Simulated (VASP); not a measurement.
**Core-hole spectrum of Li2O**

What does the core hole do to the absorption edge in Li2O? The cell has space group Fm-3m. The start is a cell from a database of measured crystal structures.

Method: PBE; plane waves and PAW (O, O, Li_sv), in the first sound run; inputs show where later runs differ, in VASP 6.6.1.

Most raw output is cut from this account.

## Step 1: Set-up

Symmetry: Fm-3m, No. 225, cubic system. The conventional cell has a = 4.610 Å, b = 4.610 Å, c = 4.610 Å, α = 90.00°, β = 90.00°, γ = 90.00°. Nearest to O lie 8 Li at 2.00 Å. Li has 4 O at 2.00 Å nearest. Farther neighbours and most contacts between anions are not listed.

## Step 2: Supercell without a hole

The cell without a hole gives, with ICORELEVEL = 1, the Kohn-Sham core levels of the initial state. It is a supercell, which puts a hole 5.6 Å from its nearest image.

The input, INCAR:

```
SYSTEM = Li2O
PREC = Accurate
ENCUT = 500
EDIFF = 1E-05
NELM = 100
ISMEAR = 0
SIGMA = 0.05
LREAL = .FALSE.
ALGO = Normal
GGA = PE
NBANDS = 54
LWAVE = .FALSE.
LCHARG = .FALSE.
KPAR = 2
NCORE = 4
ICORELEVEL = 1
```

The input, POSCAR:

```
Li2O
1.0
   -2.3050000000     -2.3050000000     -4.6100000000
   -2.3050000000     -2.3050000000      4.6100000000
   -2.3050000000      4.6100000000      2.3050000000
O O Li
1 5 12
Direct
    0.6666666667      0.0000000000      0.3333333333
    0.5000000000      0.5000000000      0.0000000000
    0.0000000000      0.0000000000      0.0000000000
    0.8333333333      0.5000000000      0.6666666667
    0.3333333333      0.0000000000      0.6666666667
    0.1666666667      0.5000000000      0.3333333333
    0.5416666667      0.6250000000      0.3333333333
    0.3750000000      0.1250000000      0.0000000000
    0.8750000000      0.6250000000      0.0000000000
    0.7083333333      0.1250000000      0.6666666667
    0.2083333333      0.6250000000      0.6666666667
    0.0416666667      0.1250000000      0.3333333333
    0.2916666667      0.8750000000      0.3333333333
    0.1250000000      0.3750000000      0.0000000000
    0.6250000000      0.8750000000      0.0000000000
    0.4583333333      0.3750000000      0.6666666667
    0.9583333333      0.8750000000      0.6666666667
    0.7916666667      0.3750000000      0.3333333333
```

The input, KPOINTS:

```
Automatic mesh
0
Gamma
3 3 3
0 0 0
```

Potentials, in the order of the species: O, O and Li_sv (PBE family, release 64).

Command:

```console
> mpirun -np 8 vasp_std
```

It took 10 s on 8 MPI ranks of Intel Xeon 6975P-C (Granite Rapids), shared host; peak memory 1.3 GiB; 75 s of CPU time.

This step gave:

```
free energy (TOTEN) : -86.0779 eV
Fermi energy        : 1.695 eV
pressure            : 0.6707 GPa
```

The run ends at a pressure of 0.67 GPa, with forces up to 9.2e-4 eV/Å.

## Step 3: K edge, Wyckoff site O a, full hole

This step: supercell core-hole method, PBE, full hole; plane waves and PAW (O, O, Li_sv) (VASP 6.6.1).

One core electron is taken from the first atom, which POSCAR lists as a species of its own, and NELECT stays that of the neutral valence shell, so the cell is charged against a background. NBANDS covers the range above the edge. The first density still holds the charge taken from the core, which is what the BRMIX lines of the log report.

The input, INCAR:

```
SYSTEM = Li2O
PREC = Accurate
ENCUT = 500
EDIFF = 1E-06
NELM = 100
ISMEAR = 0
SIGMA = 0.05
LREAL = .FALSE.
ALGO = Normal
GGA = PE
NBANDS = 120
LWAVE = .FALSE.
LCHARG = .FALSE.
KPAR = 2
ICORELEVEL = 2
CLNT = 1
CLN = 1
CLL = 0
CLZ = 1
CH_LSPEC = .TRUE.
CH_NEDOS = 1500
CH_SIGMA = 0.5
NELECT = 72
```

POSCAR is that of step 2.

KPOINTS is that of step 2.

Command:

```console
> mpirun -np 8 vasp_std
```

The job ended after 17 s (8 MPI ranks; peak memory 1.5 GiB; 2.2 min of CPU time).

Numbers from this step:

```
free energy (TOTEN) : -226.8558 eV
Fermi energy        : 2.002 eV
```

The imaginary dielectric function times 10^5 has structure finer than the step of the table below, so its rows give means over 2 eV, whole bins alone (the curve runs from 513 to 558 eV). Peaks (eV: height): xx 523.1: 35.0, 528.4: 58.2, 538.9: 21.5, 542.1: 31.3, 550.3: 10.5; zz 523.1: 37.8, 528.3: 56.2, 538.7: 21.8, 542.1: 32.6, 550.2: 13.5.

Smoothed further by a Gaussian, to a width of roughly 1 to 1.2 eV in all; heights scale with one over the cell volume; the energy axis is the program's own, and the fall at its high end is where NBANDS ends. Imaginary dielectric function times 10^5 against photon energy; means over each step:

```
photon energy (eV)       xx       zz
               514  0.00117  0.00149
               516    0.140    0.157
               518   0.0127   0.0129
               520    0.125    0.136
               522     13.5     13.6
               524     23.7     22.7
               526     8.85     10.0
               528     47.2     46.6
               530     20.8     20.7
               532     3.06     2.98
               534     6.44     6.56
               536     5.24     5.65
               538     13.8     13.7
               540     11.5     11.6
               542     24.3     24.3
               544     7.03     6.57
               546     6.34     6.44
               548     7.07     6.79
               550     9.47     10.9
               552     4.44     3.21
               554   0.0610   0.0459
               556        0        0
```

The smoothed xx curve reaches a tenth of its top at about 522 eV.

## Step 4: K edge, Wyckoff site O a, no hole

This step: supercell core-hole method, PBE, no hole; plane waves and PAW (O, O, Li_sv) (VASP 6.6.1).

With CLZ = 0 the final states feel no hole, which shows what the hole does. NBANDS covers the range above the edge.

INCAR, as its differences from that of step 3:

```diff
@@ -18,3 +18,3 @@
 CLL = 0
-CLZ = 1
+CLZ = 0
 CH_LSPEC = .TRUE.
@@ -22,2 +22 @@
 CH_SIGMA = 0.5
-NELECT = 72
```

POSCAR is that of step 3.

KPOINTS is that of step 3.

Command:

```console
> mpirun -np 8 vasp_std
```

Elapsed: 15 s, on 8 MPI ranks; peak memory 1.5 GiB.

Numbers from this step:

```yaml
free_energy_toten: -86.0779 eV
fermi_energy: 1.770 eV
pressure: 0.6227 GPa
```

The imaginary dielectric function times 10^5 has structure finer than the step of the table below, so its rows give means over 2 eV, whole bins alone (the curve runs from 518 to 563 eV). Peaks (eV: height): xx 523.5: 33.0, 529.7: 77.1, 539.1: 22.3, 542.6: 41.0; zz 523.4: 32.4, 529.6: 75.0, 538.9: 21.0, 542.6: 42.1, 550.4: 16.2.

Smoothed further by a Gaussian, to a width of roughly 1 to 1.2 eV in all; heights scale with one over the cell volume; the energy axis is the program's own, and the fall at its high end is where NBANDS ends. Table of imaginary dielectric function times 10^5 by photon energy; means over each step:

```
photon energy (eV)      xx      zz
               520   0.111   0.138
               522    10.3    10.4
               524    23.6    23.5
               526    5.62    5.64
               528    28.1    28.1
               530    61.3    61.3
               532    8.24    8.11
               534    9.67    9.47
               536    7.07    7.46
               538    12.4    12.1
               540    13.1    13.8
               542    27.1    26.4
               544    15.8    16.1
               546    7.62    7.52
               548    7.69    7.30
               550    10.8    12.1
               552    5.14    3.65
               554  0.0688  0.0375
               556       0       0
```

The smoothed xx curve reaches a tenth of its top at about 522 eV.

## Step 5: Summary

This step: supercell core-hole method, PBE; plane waves and PAW (VASP 6.6.1).

No new run; the numbers come from the runs before.

Core-hole runs:

```
site       hole  cost (core minutes)
 O a  full hole                 2.32
 O a    no hole                 2.03
```

## Step 6: Results

| Quantity | Value |
| --- | --- |
| K edge of O a, full hole | xx reaches a tenth of its top at 521.66 eV on the program's axis; share within the next 5 eV of the next 20 eV: 26 % |
| K edge of O a, no hole | xx reaches a tenth of its top at 521.93 eV on the program's axis; share within the next 5 eV of the next 20 eV: 20 % |

The O K edge, for light polarised along x, reaches a tenth of its top at 521.66 eV on the program's axis. That mark passes over any weaker pre-edge, and only dipole transitions enter. In the charged run (full hole) weight just under or at the onset may be a state bound to the hole or the highest filled band counted as a final state; this wasn't checked, so onset and share of that run are in doubt. Share of the first 20 eV of absorption that lies within 5 eV of the onset: 20 % with no hole and 26 % with full hole. The hole draws weight to the edge. One site of the element was run (Wyckoff letter a). With 18 atoms and a 3×3×3 mesh the peak shapes still carry the imprint of the mesh, and the holes are close enough to feel one another. The fall at the high end is where NBANDS ends. The other core electrons stay frozen, so neither the program's energy axis nor the change of TOTEN is an excitation energy; spectra are aligned at the onset when set beside measurement. Not tabulated here, as repeats of values shown or as unfit to read for their mesh, reference level or band range: gaps (K edge, supercell without a hole); pressures of a box with vacuum or a charge (K edge).

[Lines on the potential files, build, host, timing and source positions are cut from VASP's logs without a mark.]

[Logs are printed without paths, hosts, clocks, repeated set-up lines and the standing remarks that a program may print on its own settings, such as how far it seeks lower states.]

[Hosts, paths, dates, database ids (printed as entryN), source tags and the programs' standing remarks are cut or masked in the printed files.]
